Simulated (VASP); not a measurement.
# MgSi32 (a cell with a defect) in VASP: notebook, part 2 of 2

VASP 6.6.1. Earlier steps stand in the parts before.

**4. Single point, PBE**

INCAR reads:

```
PREC = Accurate ; ENCUT = 520
EDIFF = 1E-6 ; ISMEAR = 0
SIGMA = 0.01 ; LREAL = Auto
LASPH = True ; NELM = 120
ALGO = Normal ; ISIF = 2
LWAVE = False ; LCHARG = False
GGA = PE ; NBANDS = 87
GGA_COMPAT = False
```

KPOINTS reads:

```
Automatic mesh
0
Gamma
  1 1 1
  0.25 0.25 0.25
```

POSCAR reads:

```
MgSi32
1.0
   -5.4697269700      5.4697269700      5.4697269700
    5.4697269700     -5.4697269700      5.4697269700
    5.4697269700      5.4697269700     -5.4697269700
Si Mg
32 1
Direct
    0.0013747349     -0.0000390379      0.2470692012
   -0.0019440114      0.2467958299     -0.0032483686
   -0.0019784057      0.4981950181      0.7452365843
    0.0013677742      0.7485941871      0.4984502000
    0.2483438812     -0.0000808080      0.0000365552
    0.2527977413      0.2512713111      0.7497825532
    0.2484036121      0.5015219735      0.4984215776
    0.2354241346      0.7356465828      0.2340920164
    0.4996599369     -0.0002230293      0.7623890839
    0.4996221916      0.2637815143      0.4982691925
    0.4997881706      0.5015969902      0.2470285611
    0.4997618944      0.7484931538      0.0001017372
    0.7635827623     -0.0002038732      0.4983537046
    0.7511741983      0.2513706238      0.2516191429
    0.7465938240      0.4981230073     -0.0033621618
    0.7511209332      0.7529807818      0.7498269471
    0.0144534727     -0.0000120462      0.4985218075
   -0.0002698785      0.2499255266      0.2484473605
   -0.0152124450      0.4849473505     -0.0165249913
   -0.0002569817      0.7499022629      0.7484144955
    0.2492160364     -0.0000858393      0.2479459742
    0.2498016823      0.2499679899     -0.0015380914
    0.2497439201      0.4999172239      0.7484316407
    0.2492040476      0.7494031724      0.4984117681
    0.4998173445     -0.0000357224      0.0130919209
    0.4996281288      0.2502093767      0.7486758889
    0.4998023782      0.5146289113      0.4984776485
    0.4997110122      0.7494667606      0.2480161116
    0.7501734221     -0.0001121871      0.7488797744
    0.7500860093      0.2502585225      0.4984778968
    0.7497558163      0.4999301818      0.2484128720
    0.7497818772      0.7499090579     -0.0015300030
    0.4994062214     -0.0003811162      0.4982846007
```

On the command line:

```bash
> cat potpaw_PBE.64/Si/POTCAR potpaw_PBE.64/Mg/POTCAR > POTCAR
> mpirun -np 1 vasp_std > vasp.out
```

Wall time 78 s (1 thread of AMD EPYC 9R45 (Zen 5), shared host); peak memory 0.61 GiB.

It converged, with:

```
Free energy   : -169.7337 eV
Pressure      : 2.3 GPa
Largest force : 0.013 eV/Å
```

Forces on the atoms (eV/Å):
```
Si   0.001  0.002 -0.006
Si   0.003  0.000  0.004
Si   0.006  0.006 -0.002
Si   0.000 -0.002  0.001
Si  -0.004  0.007  0.004
Si   0.004  0.000 -0.002
Si   0.002  0.000  0.002
Si   0.003  0.004 -0.004
Si   0.006  0.002  0.002
Si   0.008  0.001  0.006
Si   0.003  0.003 -0.006
Si   0.006 -0.006  0.006
Si   0.001  0.008  0.007
Si  -0.006 -0.006 -0.005
Si   0.002  0.001  0.000
Si  -0.004  0.003 -0.003
Si  -0.005 -0.003  0.000
Si   0.001 -0.002  0.001
Si  -0.002  0.000  0.001
Si   0.003 -0.003 -0.001
Si  -0.008  0.003 -0.002
Si  -0.003 -0.003 -0.003
Si  -0.003  0.001  0.000
Si  -0.009 -0.006  0.002
Si   0.006  0.007 -0.010
Si   0.005  0.003  0.000
Si  -0.001 -0.003  0.003
Si   0.000 -0.007 -0.003
Si  -0.004 -0.005  0.001
Si  -0.006 -0.005  0.000
Si  -0.002  0.001  0.001
Si  -0.003 -0.002 -0.002
Mg  -0.002  0.000  0.005
```

Levels at points of the mesh, in eV from the Fermi level:
```csv
k point,band 61,band 62,band 63,band 64,band 65,band 66,band 67,band 68,band 69,band 70
"(0.25, 0.25, 0.25)",-1.91,-1.82,-1.82,-1.82,-0.08,0.20,0.20,0.20,0.34,0.34
```

Caveat: the k points lie up to 0.81 Å⁻¹ apart.

**5. Single point, PBE**

INCAR reads:

```
ALGO = Normal
EDIFF = 1E-6
ENCUT = 520
GGA = PE
GGA_COMPAT = F
ISIF = 2
ISMEAR = 0
LASPH = T
LCHARG = F
LREAL = Auto
LWAVE = F
NBANDS = 87
NELECT = 128.0
NELM = 120
PREC = Accurate
SIGMA = 0.01
```

KPOINTS is that of step 4.

POSCAR reads:

```
MgSi32
1.0
   -5.4697269700      5.4697269700      5.4697269700
    5.4697269700     -5.4697269700      5.4697269700
    5.4697269700      5.4697269700     -5.4697269700
Si Mg
32 1
Direct
   -0.0003185063      0.0005407476      0.2487768753
    0.0028820952      0.2505359708      0.0021055046
    0.0031361135      0.5022261124      0.7504749860
   -0.0003087936      0.7489937938      0.5005628192
    0.2495561978      0.0005408819     -0.0011913626
    0.2514374667      0.2522949567      0.7523285603
    0.2495596262      0.4988491392      0.5003436173
    0.2371630321      0.7364694336      0.2362745906
    0.5013927461      0.0004927947      0.7647728296
    0.5013482363      0.2648724138      0.5005059514
    0.5013358603      0.4989581990      0.2487489504
    0.5013330606      0.7489559460     -0.0011963694
    0.7652666943      0.0004891933      0.5002505409
    0.7530936063      0.2524346892      0.2507156381
    0.7512767919      0.5021823112      0.0021570957
    0.7530392434      0.7506152928      0.7522277088
    0.0120985117      0.0007040195      0.5005607865
    0.0012168072      0.2504979292      0.2504224194
   -0.0094057416      0.4898765408     -0.0102661494
    0.0013171710      0.7504794091      0.7504939343
    0.2475226172      0.0006988957      0.2466397435
    0.2512690852      0.2505748536      0.0005772788
    0.2514792819      0.5005861608      0.7504739943
    0.2473576378      0.7466675586      0.5004699261
    0.5013910285      0.0007502220      0.0114300622
    0.5013261816      0.2544519761      0.7544102844
    0.5013542476      0.5114574444      0.5004502733
    0.5011707037      0.7466587739      0.2464832384
    0.7552616523      0.0005545352      0.7542493164
    0.7552489917      0.2544949946      0.5006046507
    0.7513886553      0.5006893483      0.2505552714
    0.7512913938      0.7505396993      0.0005345141
    0.5011663981      0.0006648587      0.5007606589
```

On the command line:

```bash
> cat potpaw_PBE.64/Si/POTCAR potpaw_PBE.64/Mg/POTCAR > POTCAR
> mpirun -np 1 vasp_std > vasp.out
```

Run time: 89 s. Hardware: 1 thread of AMD EPYC 9R45 (Zen 5), shared host; peak memory 0.63 GiB.

It converged, with:

| Property | Result |
| --- | --- |
| Free energy | -183.3345 eV |
| Largest force | 0.016 eV/Å |

Forces on the atoms (eV/Å):
```
Si   0.003 -0.002  0.000
Si  -0.003  0.005 -0.002
Si  -0.002 -0.004  0.000
Si  -0.001  0.000 -0.004
Si   0.001 -0.001  0.000
Si   0.004 -0.003  0.002
Si   0.005  0.000 -0.001
Si   0.002 -0.003 -0.008
Si   0.008  0.000 -0.005
Si   0.004 -0.001  0.002
Si  -0.001 -0.005  0.002
Si   0.001  0.004 -0.005
Si  -0.005  0.013  0.006
Si   0.000  0.000  0.001
Si   0.003 -0.005  0.000
Si   0.004  0.003  0.003
Si   0.001 -0.008 -0.009
Si  -0.001  0.003  0.003
Si   0.005  0.005  0.004
Si   0.002 -0.002  0.003
Si  -0.001 -0.004 -0.003
Si  -0.002  0.000  0.003
Si   0.000 -0.004 -0.001
Si  -0.001  0.003 -0.002
Si  -0.009 -0.006  0.001
Si   0.005  0.002  0.000
Si  -0.005  0.006 -0.010
Si  -0.007  0.002  0.003
Si   0.004  0.007 -0.006
Si   0.002 -0.004  0.005
Si   0.000  0.001  0.000
Si  -0.003  0.001  0.005
Mg  -0.012 -0.003  0.010
```

Levels at points of the mesh, in eV from the Fermi level:
```tsv
k point	band 62	band 63	band 64	band 65	band 66	band 67
(0.25, 0.25, 0.25)	-0.09	-0.09	-0.09	1.59	1.92	1.92
```

Caveat: the k points lie up to 0.81 Å⁻¹ apart; the cell carries a net charge on a neutralising background, which shifts energy and pressure; the cell is charged against a uniform background, so pressure and absolute levels hang on convention.
